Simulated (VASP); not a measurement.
# Ta2O5 (P1) in VASP: single point with PBEsol

Aim: the single point of Ta2O5 with PBEsol.

All numbers are computed with VASP 6.6.1; they aren't measurements. Logs are shortened: lines on timing, memory, paths and dates and some standing lists are left out, and cuts for length are marked.

## Step 1: The cell of the first run

The typed cell holds 7 atoms: a = 6.046 Å, b = 5.946 Å, c = 5.953 Å, α = 128.66°, β = 128.03°, γ = 76.15°.

## Step 2: Single point, PBEsol (atoms moved at random and the cell strained at random)

INCAR

```
PREC     = Accurate       # precision mode
ENCUT    = 520            # plane-wave cutoff, eV
EDIFF    = 1E-6           # SCF threshold, eV
ISMEAR   = 0              # smearing method
SIGMA    = 0.05           # smearing width, eV
LREAL    = False          # projectors in reciprocal space
LASPH    = True           # aspherical terms in the spheres
NELM     = 80             # most SCF steps
ALGO     = Normal         # electronic algorithm
ISIF     = 2              # what is computed and relaxed
LWAVE    = False          # write WAVECAR
LCHARG   = False          # write CHGCAR
GGA      = PS             # functional
NBANDS   = 35             # bands
```

KPOINTS

```
regular mesh
0
Gamma
  8 8 8
```

POSCAR

```
Ta2O5
1.0
   -2.6042082700      2.6823958576      4.7514005326
    2.5734002171     -2.5982185099      4.6885167841
    2.5811417266      2.5751519665     -4.7053652348
Ta O
2 5
Direct
    0.2101316205      0.2006954873      0.0069965865
    0.8206537962      0.7840669327     -0.0261904136
   -0.0147870284     -0.0091754406     -0.0121275164
    0.5032623489     -0.0270154458      0.0210896499
   -0.0154623612      0.5166611880     -0.0125579025
    0.0163811124      0.0394641161      0.5430466623
    0.4798205115      0.4953031623      0.4797429339
```

Potentials or basis: VASP PAW PBE potentials, release 64 (Ta_pv, O).

Command:

```bash
> cat potpaw_PBE.64/Ta_pv/POTCAR potpaw_PBE.64/O/POTCAR > POTCAR
> mpirun -np 1 vasp_std > vasp.out
```

OUTCAR:

```text
PREC = Accurate
   ENCUT = 520
   EDIFF = 1E-6
   ISMEAR = 0
   LREAL = False
   LASPH = True
   NELM = 80
   ISIF = 2
   GGA = PS

 ion  position               nearest neighbor table
   1  0.210  0.201  0.007-   6 1.78   7 1.79   4 1.95   3 1.97   5 2.06
   2  0.821  0.784  0.974-   5 1.68   3 1.69   7 1.94   4 2.06   6 2.16
   3  0.985  0.991  0.988-   2 1.69   1 1.97
   4  0.503  0.973  0.021-   1 1.95   2 2.06
   5  0.985  0.517  0.987-   2 1.68   1 2.06
   6  0.016  0.039  0.543-   1 1.78   2 2.16
   7  0.480  0.495  0.480-   1 1.79   2 1.94

  LATTYP: Found a triclinic cell.
 ALAT       =     5.1546210903
 B/A-ratio  =     1.4347720617
 C/A-ratio  =     1.1548201109
 COS(alpha) =     0.0014003195
 COS(beta)  =     0.4342526614
 COS(gamma) =     0.7032952165

  Lattice vectors:

 A1 = (   5.1545419437,  -0.0230665434,  -0.0168484507)
 A2 = (   5.1776084871,  -5.2806143675,  -0.0628837485)
 A3 = (   2.5811417266,   2.5751519665,  -4.7053652348)

Analysis of symmetry for initial positions (statically):
=====================================================================
 Subroutine PRICEL returns:
 Original cell was already a primitive cell.

 Routine SETGRP: Setting up the symmetry group for a
 triclinic supercell.

 Subroutine GETGRP returns: Found  1 space group operations
 (whereof  1 operations were pure point group operations)
 out of a pool of  2 trial point group operations.

The static configuration has the point symmetry C_1 .

Analysis of symmetry for dynamics (positions and initial velocities):
=====================================================================
 Subroutine PRICEL returns:
 Original cell was already a primitive cell.

 Routine SETGRP: Setting up the symmetry group for a
 triclinic supercell.

 Subroutine GETGRP returns: Found  1 space group operations
 (whereof  1 operations were pure point group operations)
 out of a pool of  2 trial point group operations.

The dynamic configuration has the point symmetry C_1 .

 Subroutine INISYM returns: Found  1 space group operations
 (whereof  1 operations are pure point group operations),
 and found     1 'primitive' translations

----------------------------------------------------------------------------------------

                                     Primitive cell

  volume of cell :     127.8982

  direct lattice vectors                    reciprocal lattice vectors
    -2.604208270  2.682395858  4.751400533     0.001187849  0.189295142  0.104249031
     2.573400217 -2.598218510  4.688516784     0.194351635 -0.000080432  0.106568133
     2.581141727  2.575151967 -4.705365235     0.194855193  0.191066982 -0.001067849

  length of vectors
     6.045904008  5.946033782  5.952660099     0.216106276  0.221651374  0.272903422

  position of ions in fractional coordinates (direct lattice)
     0.210131621  0.200695487  0.006996587
     0.820653796  0.784066933  0.973809586
     0.985212972  0.990824559  0.987872484
     0.503262349  0.972984554  0.021089650
     0.984537639  0.516661188  0.987442098
     0.016381112  0.039464116  0.543046662
     0.479820512  0.495303162  0.479742934

  ion indices of the primitive-cell ions
   primitive index   ion index
                 1           1
                 2           2
                 3           3
                 4           4
                 5           5
                 6           6
                 7           7

----------------------------------------------------------------------------------------

 KPOINTS: regular mesh

Automatic generation of k-mesh.
 Grid dimensions read from file:
 generate k-points for:    8    8    8

 Generating k-lattice:

  Cartesian coordinates                     Fractional coordinates (reciprocal lattice)
     0.000148481  0.023661893  0.013031129     0.125000000 -0.000000000  0.000000000
     0.024293954 -0.000010054  0.013321017    -0.000000000  0.125000000  0.000000000
     0.024356899  0.023883373 -0.000133481    -0.000000000  0.000000000  0.125000000

  Length of vectors
     0.027013284  0.027706422  0.034112928

  Shift w.r.t. Gamma in fractional coordinates (k-lattice)
     0.000000000  0.000000000  0.000000000

 Subroutine IBZKPT returns following result:
 ===========================================

 Found    260 irreducible k-points:

 Following reciprocal coordinates:
            Coordinates               Weight
  0.000000  0.000000  0.000000      1.000000
  0.125000  0.000000 -0.000000      2.000000
  0.250000  0.000000 -0.000000      2.000000
  0.375000 -0.000000 -0.000000      2.000000
  0.500000  0.000000 -0.000000      1.000000
 -0.000000  0.125000 -0.000000      2.000000
[... 16 lines left out ...]
  0.125000  0.375000 -0.000000      2.000000
  0.250000  0.375000 -0.000000      2.000000
 [... further k-points ...]
   k-points           NKPTS =    260   k-points in BZ     NKDIM =    260   number of bands    NBANDS=     35
   number of dos      NEDOS =    301   number of ions     NIONS =      7
   total plane-waves  NPLWV = 110592
   dimension x,y,z NGX =    48 NGY =   48 NGZ =   48
   dimension x,y,z NGXF=    96 NGYF=   96 NGZF=   96
   ions per type =               2   5
   NGX,Y,Z   is equivalent  to a cutoff of  13.20, 13.42, 13.41 a.u.
   NGXF,Y,Z  is equivalent  to a cutoff of  26.40, 26.84, 26.81 a.u.
 SYSTEM =  unknown system
   PREC   = accura    normal or accurate (medium, high low for compatibility)
   ISTART =      0    job   : 0-new  1-cont  2-samecut
   ICHARG =      2    charge: 1-file 2-atom 10-const
   ISPIN  =      1    spin polarized calculation?
   LNONCOLLINEAR =      F non collinear calculations
   LSORBIT =      F    spin-orbit coupling
   LASPH  =      T    aspherical Exc in radial PAW
   ENCUT  =  520.0 eV  38.22 Ry    6.18 a.u.  11.24 11.06 11.07*2*pi/ulx,y,z
   NELM   =     80;   NELMIN=  2; NELMDL= -5     # of ELM steps
   EDIFF  = 0.1E-05   stopping-criterion for ELM
   LREAL  =      F    real-space projection
[... 7 lines left out ...]
   TEBEG  =    0.0;   TEEND  =   0.0 temperature during run
   PSTRESS=    0.0 pullay stress
   NELECT =      52.0000    total number of electrons
   NUPDOWN=      -1.0000    fix difference up-down
   EMIN   =  10.00;   EMAX   =-10.00  energy-range for DOS
   EFERMI =   0.00;   METHOD = LEGACY
   ISMEAR =     0;   SIGMA  =   0.05  broadening in eV -4-tet -1-fermi 0-gaus
   EFERMI_NEDOS =   21; number of points for ismear=-14 and -15
   IALGO  =     38    algorithm
   IMIX   =      4    mixing-type and parameters
     AMIX     =   0.40;   BMIX     =  1.00
     AMIX_MAG =   1.60;   BMIX_MAG =  1.00
  volume/ion in A,a.u.               =      18.27       123.30
  Fermi-wavevector in a.u.,A,eV,Ry     =   1.212796  2.291852 20.012458  1.470874
  Thomas-Fermi vector in A             =   2.348269
   LORBIT       =      0    0 simple, 1 ext, 2 COOP (PROOUT), +10 PAW based schemes
   GGA     = PS    functional components
   LHFCALC =     F    Hartree Fock is set to
   AEXX    =    0.0000 exact exchange contribution
   IVDW    =     0    specifies the selected vdW correction
   LEPSILON=     F    determine dielectric tensor
   LRPA    =     F    only Hartree local field effects (RPA)
 non-spin polarized calculation
 Gauss-broadening in eV      SIGMA  =   0.05
  energy-cutoff  :      520.00
  volume of cell :      127.90
 maximum number of plane-waves:      3461
 NGX is ok and might be reduce to    48
   NGX = 23   NGY = 23   NGZ = 23

 number of electron      51.9999999 magnetization

 Free energy of the ion-electron system (eV)
  ---------------------------------------------------
  ext. energy  EPLUGINS =         0.00000000
  ---------------------------------------------------
  free energy    TOTEN  =       -67.93788678 eV

  energy without entropy =      -67.93788678  energy(sigma->0) =      -67.93788678

 E-fermi :   0.3148     XC(G=0):  -8.3030

 val. band max:        0.0677084117   @ k =   0.5000   0.5000   0.5000
 cond. band min:       2.4939827508   @ k =  -0.0000   0.0000   0.5000
 fundamental gap:      2.4262743392
 Fermi energy:         0.3147620478

 k-point     1 :       0.0000    0.0000    0.0000
  band No.  band energies     occupation
      1     -35.3584      2.00000
      2     -34.9087      2.00000
      3     -34.8085      2.00000
      4     -34.7474      2.00000
      5     -34.5044      2.00000
      6     -34.4224      2.00000
[... 27 lines left out ...]
     34       7.0036      0.00000
     35       7.4791      0.00000

 k-point     2 :       0.1250    0.0000   -0.0000
  band No.  band energies     occupation
      1     -35.3583      2.00000
      2     -34.9077      2.00000
      3     -34.8074      2.00000
      4     -34.7477      2.00000
      5     -34.5058      2.00000
      6     -34.4233      2.00000
[... 27 lines left out ...]
     34       6.8469      0.00000
     35       7.4597      0.00000

 k-point     3 :       0.2500    0.0000   -0.0000
  band No.  band energies     occupation
      1     -35.3582      2.00000
      2     -34.9052      2.00000
      3     -34.8044      2.00000
      4     -34.7486      2.00000
      5     -34.5094      2.00000
      6     -34.4257      2.00000
[... 27 lines left out ...]
     34       6.5759      0.00000
     35       7.5575      0.00000
[... 723 lines left out ...]
 k-point    23 :       0.1250    0.3750   -0.0000
  band No.  band energies     occupation
      1     -35.3547      2.00000
      2     -34.9014      2.00000
      3     -34.8273      2.00000
      4     -34.7327      2.00000
      5     -34.5081      2.00000
      6     -34.4291      2.00000
[... 27 lines left out ...]
     34       6.1844      0.00000
     35       6.6141      0.00000

 k-point    24 :       0.2500    0.3750   -0.0000
  band No.  band energies     occupation
      1     -35.3552      2.00000
      2     -34.9030      2.00000
      3     -34.8271      2.00000
      4     -34.7367      2.00000
      5     -34.5035      2.00000
      6     -34.4276      2.00000
[... 27 lines left out ...]
     34       6.2076      0.00000
     35       6.6813      0.00000

 [... further k-points ...]

------------------------ aborting loop because EDIFF is reached ----------------------------------------

  FORCE on cell =-STRESS in cart. coord.  units (eV):
  Direction    XX          YY          ZZ          XY          YZ          ZX
  --------------------------------------------------------------------------------------
  -------------------------------------------------------------------------------------
  Total        9.9678607      9.5414763     15.2790504      1.2912440     -3.3803535      5.4808160
  in kB      124.8670919    119.5257877    191.4002060     16.1753755    -42.3455872     68.6580173
  external PRESSURE =     145.2643618 kB  Pullay stress =       0.0000000 kB

 VOLUME and BASIS-vectors are now :
 -----------------------------------------------------------------------------
  energy-cutoff  :      520.00
  volume of cell :      127.90
      direct lattice vectors                 reciprocal lattice vectors
    -2.604208270  2.682395858  4.751400533     0.001187849  0.189295142  0.104249031
     2.573400217 -2.598218510  4.688516784     0.194351635 -0.000080432  0.106568133
     2.581141727  2.575151967 -4.705365235     0.194855193  0.191066982 -0.001067849

 POSITION                                       TOTAL-FORCE (eV/Angst)
 -----------------------------------------------------------------------------------
     -0.01270      0.06022      1.90646        -3.212121      1.011328     -2.545198
      2.39411      2.67185      2.99324         7.422172     -5.181914     -7.408569
      2.53393      2.61227      4.67834         0.310537     -0.184293      8.153659
      1.24771     -1.12377      6.85382         0.329054     -0.753864      0.124425
      1.31436      3.84133      2.45403        -4.340002      5.635765     -2.070347
      1.46058      1.33983     -2.29237        -3.165985     -2.441747      1.851006
      1.26335      1.23557      2.34469         2.656344      1.914724      1.895023
 -----------------------------------------------------------------------------------
    total drift:                                0.000261     -0.000375     -0.000129

  FREE ENERGIE OF THE ION-ELECTRON SYSTEM (eV)
  ---------------------------------------------------
  free  energy   TOTEN  =       -67.9378867789 eV

  energy  without entropy=      -67.9378867789  energy(sigma->0) =      -67.93788678
```

Run time: 34 min. Hardware: 1 thread of AMD EPYC 9755, shared host; peak memory 0.93 GiB.

Results:

* Free energy: -67.9379 eV
* Pressure: 14.5 GPa
* Largest force: 11.697 eV/Å
* Band gap on the k mesh: 2.43 eV (least direct gap 2.44 eV)

Forces in eV/Å, atoms in the order of the input:
```
Ta  -3.212  1.011 -2.545
Ta   7.422 -5.182 -7.409
O    0.311 -0.184  8.154
O    0.329 -0.754  0.124
O   -4.340  5.636 -2.070
O   -3.166 -2.442  1.851
O    2.656  1.915  1.895
```

Stress tensor (GPa, compression positive):
```
12.49  1.62  6.87
 1.62 11.95 -4.23
 6.87 -4.23 19.14
```

Levels at points of the mesh, in eV from the valence-band top:
| k point | band 23 | band 24 | band 25 | band 26 | band 27 | band 28 | band 29 | band 30 |
| --- | --- | --- | --- | --- | --- | --- | --- | --- |
| (0.00, 0.00, 0.00) | -2.02 | -1.74 | -1.33 | -0.01 | 2.43 | 2.48 | 2.91 | 2.97 |
| (0.50, 0.00, 0.00) | -2.31 | -2.08 | -1.09 | -0.49 | 3.02 | 3.74 | 4.31 | 4.38 |
| (0.00, 0.50, 0.00) | -2.41 | -1.84 | -1.59 | -0.40 | 3.09 | 3.90 | 4.08 | 4.58 |
| (0.50, 0.50, 0.00) | -2.28 | -2.12 | -1.82 | -1.51 | 2.48 | 3.72 | 3.97 | 4.84 |
| (0.00, 0.00, 0.50) | -2.28 | -2.18 | -1.75 | -1.51 | 2.43 | 4.13 | 4.17 | 4.99 |
| (0.50, 0.00, 0.50) | -2.73 | -2.14 | -1.67 | -0.39 | 2.99 | 3.68 | 4.03 | 4.35 |
| (0.00, 0.50, 0.50) | -2.59 | -1.79 | -1.11 | -0.48 | 3.17 | 3.58 | 4.16 | 4.36 |
| (0.50, 0.50, 0.50) | -1.96 | -1.52 | -1.47 | 0.00 | 2.82 | 3.73 | 4.36 | 4.73 |

Caveat: the cell differs from its parent crystal (atoms moved at random and the cell strained at random); the cell stands under pressure; the PAW data sets were made with another functional, which shifts forces and pressure a little; spin-orbit coupling is left out, which moves the levels of the heavy elements. A k mesh can miss the band edges.
